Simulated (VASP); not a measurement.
# Cs (Fm-3m) in VASP: single point with PBE

Aim: the single point of Cs with PBE.

All numbers are computed with VASP 6.6.1; they aren't measurements. Logs are shortened: lines on timing, memory, paths and dates and some standing lists are left out, and cuts for length are marked.

### 1 Starting point

It takes space group Fm-3m (No. 225, cubic). Conventional cell: a = 7.897 Å, b = 7.897 Å, c = 7.897 Å, α = 90.00°, β = 90.00°, γ = 90.00°.

This isn't the form of Cs at room conditions, which is bcc.

### 2 Single point, PBE, non-collinear spin, zero start, spin-orbit coupling

The input, INCAR:

```
SYSTEM = Cs
ALGO = Normal
EDIFF = 1E-6
ENCUT = 520
GGA = PE
GGA_COMPAT = .False.
ISIF = 2
ISMEAR = -1
LASPH = .True.
LCHARG = .True.
LORBIT = 11
LORBMOM = .True.
LREAL = .False.
LSORBIT = .True.
LVHAR = .True.
LWAVE = .False.
MAGMOM = 0 0 0
NBANDS = 20
NELM = 150
PREC = Accurate
SIGMA = 0.05
```

The input, KPOINTS:

```
k-points
0
Gamma
  4 4 4
  0 0 0
```

The input, POSCAR:

```
Cs
1.0
    0.0000000000      3.9483357400      3.9483357400
    3.9483357400      0.0000000000      3.9483357400
    3.9483357400      3.9483357400      0.0000000000
Cs
1
Direct
    0.0000000000      0.0000000000      0.0000000000
```

Potentials or basis: VASP PAW PBE potentials, release 64 (Cs_sv).

Command:

```bash
> cat potpaw_PBE.64/Cs_sv/POTCAR > POTCAR
> mpirun -np 1 vasp_ncl > vasp.out
```

OUTCAR:

```text
SYSTEM = Cs
   EDIFF = 1E-6
   ENCUT = 520
   GGA = PE
   ISIF = 2
   ISMEAR = -1
   LASPH = .True.
   LORBIT = 11
   LREAL = .False.
   LSORBIT = .True.
   NELM = 150
   PREC = Accurate

 ion  position               nearest neighbor table
   1  0.000  0.000  0.000-

  LATTYP: Found a face centered cubic cell.
 ALAT       =     7.8966714800

  Lattice vectors:

 A1 = (   0.0000000000,   3.9483357400,   3.9483357400)
 A2 = (   3.9483357400,   0.0000000000,   3.9483357400)
 A3 = (   3.9483357400,   3.9483357400,   0.0000000000)

Analysis of symmetry for initial positions (statically):
=====================================================================
 Subroutine PRICEL returns:
 Original cell was already a primitive cell.

 Routine SETGRP: Setting up the symmetry group for a
 face centered cubic supercell.

 Subroutine GETGRP returns: Found 48 space group operations
 (whereof 48 operations were pure point group operations)
 out of a pool of 48 trial point group operations.

The static configuration has the point symmetry O_h .

Analysis of symmetry for dynamics (positions and initial velocities):
=====================================================================
 Subroutine PRICEL returns:
 Original cell was already a primitive cell.

 Routine SETGRP: Setting up the symmetry group for a
 face centered cubic supercell.

 Subroutine GETGRP returns: Found 48 space group operations
 (whereof 48 operations were pure point group operations)
 out of a pool of 48 trial point group operations.

The dynamic configuration has the point symmetry O_h .

Analysis of structural, dynamic, and magnetic symmetry:
=====================================================================
 Subroutine PRICEL returns:
 Original cell was already a primitive cell.

 Routine SETGRP: Setting up the symmetry group for a
 face centered cubic supercell.

 Subroutine GETGRP returns: Found 48 space group operations
 (whereof 48 operations were pure point group operations)
 out of a pool of 48 trial point group operations.

The overall configuration has the point symmetry O_h .

 Subroutine INISYM returns: Found 48 space group operations
 (whereof 48 operations are pure point group operations),
 and found     1 'primitive' translations

[... 127 lines left out ...]
 val. band max:        0.2773379453   @ k =   0.5000   0.0000   0.0000
 cond. band min:       0.4826353103   @ k =   0.5000   0.2500   0.0000
 fundamental gap:      0.2052973649
 Fermi energy:         0.3553505836

 k-point     1 :       0.0000    0.0000    0.0000
  band No.  band energies     occupation
      1     -23.5944      1.00000
      2     -23.5944      1.00000
      3     -11.4256      1.00000
      4     -11.4256      1.00000
      5      -9.8513      1.00000
      6      -9.8513      1.00000
[... 173 lines left out ...]
     19       4.5111      0.00000
     20       4.5328      0.00000

------------------------ aborting loop because EDIFF is reached ----------------------------------------

  FORCE on cell =-STRESS in cart. coord.  units (eV):
  Direction    XX          YY          ZZ          XY          YZ          ZX
  --------------------------------------------------------------------------------------
  -------------------------------------------------------------------------------------
  Total       -0.0679210     -0.0679210     -0.0679210      0.0000000      0.0000000      0.0000000
  in kB       -0.8839806     -0.8839806     -0.8839806      0.0000000      0.0000000      0.0000000
  external PRESSURE =      -0.8839806 kB  Pullay stress =       0.0000000 kB

 VOLUME and BASIS-vectors are now :
 -----------------------------------------------------------------------------
  energy-cutoff  :      520.00
  volume of cell :      123.10
      direct lattice vectors                 reciprocal lattice vectors
     0.000000000  3.948335740  3.948335740    -0.126635634  0.126635634  0.126635634
     3.948335740  0.000000000  3.948335740     0.126635634 -0.126635634  0.126635634
     3.948335740  3.948335740  0.000000000     0.126635634  0.126635634 -0.126635634

 POSITION                                       TOTAL-FORCE (eV/Angst)
 -----------------------------------------------------------------------------------
      0.00000      0.00000      0.00000        -0.000000     -0.000000     -0.000000
 -----------------------------------------------------------------------------------
    total drift:                                0.000000      0.000000      0.000000

  FREE ENERGIE OF THE ION-ELECTRON SYSTEM (eV)
  ---------------------------------------------------
  free  energy   TOTEN  =        -0.9879500884 eV

  energy  without entropy=       -0.9744559839  energy(sigma->0) =       -0.98120304

 orbital moment (x)

 # of ion     p       d       tot
 ----------------------------------------
  1         0.000  -0.000   0.000
 ----------------------------------------
            0.000  -0.000   0.000

 orbital moment (y)

 # of ion     p       d       tot
 ----------------------------------------
  1        -0.000  -0.000  -0.000
 ----------------------------------------
           -0.000  -0.000  -0.000

 orbital moment (z)

 # of ion     p       d       tot
 ----------------------------------------
  1         0.000   0.000   0.000
 ----------------------------------------
            0.000   0.000   0.000

 Spin-Orbit-Coupling matrix elements

 Ion:    1  E_soc:     -0.3266637
 l=   1
     0.0000000    -0.0544414    -0.0544414
    -0.0544414     0.0000000    -0.0544414
    -0.0544414    -0.0544414     0.0000000
 l=   2
     0.0000000     0.0000002     0.0000000     0.0000002    -0.0000028
     0.0000002     0.0000000    -0.0000021     0.0000002    -0.0000007
     0.0000000    -0.0000021     0.0000000    -0.0000021     0.0000000
     0.0000002     0.0000002    -0.0000021     0.0000000    -0.0000007
    -0.0000028    -0.0000007     0.0000000    -0.0000007     0.0000000
 l=   3
     0.0000000     0.0000000     0.0000000     0.0000000     0.0000000     0.0000000     0.0000000
     0.0000000     0.0000000     0.0000000     0.0000000     0.0000000     0.0000000     0.0000000
     0.0000000     0.0000000     0.0000000     0.0000000     0.0000000     0.0000000     0.0000000
     0.0000000     0.0000000     0.0000000     0.0000000     0.0000000     0.0000000     0.0000000
     0.0000000     0.0000000     0.0000000     0.0000000     0.0000000     0.0000000     0.0000000
     0.0000000     0.0000000     0.0000000     0.0000000     0.0000000     0.0000000     0.0000000
     0.0000000     0.0000000     0.0000000     0.0000000     0.0000000     0.0000000     0.0000000

 total charge

# of ion       s       p       d       tot
------------------------------------------
    1        1.854   4.680   0.009   6.543

 magnetization (x)

# of ion       s       p       d       tot
------------------------------------------
    1       -0.000  -0.000  -0.000  -0.000

 magnetization (y)

# of ion       s       p       d       tot
------------------------------------------
    1       -0.000  -0.000   0.000  -0.000

 magnetization (z)

# of ion       s       p       d       tot
------------------------------------------
    1       -0.000  -0.000   0.000  -0.000
```

stdout:

```text
POSCAR found type information on POSCAR Cs
 POSCAR found :  1 types and       1 ions
 scaLAPACK will be used
 LDA part: xc-table for (Slater+PW92), standard interpolation
 POSCAR, INCAR and KPOINTS ok, starting setup
 FFT: planning ... GRIDC
 FFT: planning ... GRID_SOFT
 FFT: planning ... GRID
 WAVECAR not read
 entering main loop
```

Wall time 31 s (1 thread of Intel Xeon 6975P-C (Granite Rapids), shared host); peak memory 0.49 GiB.

Results:

- Free energy: -0.9880 eV
- Pressure: -0.1 GPa
- Net moment: 0.00 μB per cell
- Valence electrons inside the program's atomic spheres: Cs 6.54

Moments on the atoms (μB; x, y, z):
```
Cs  0.00 0.00 0.00
```
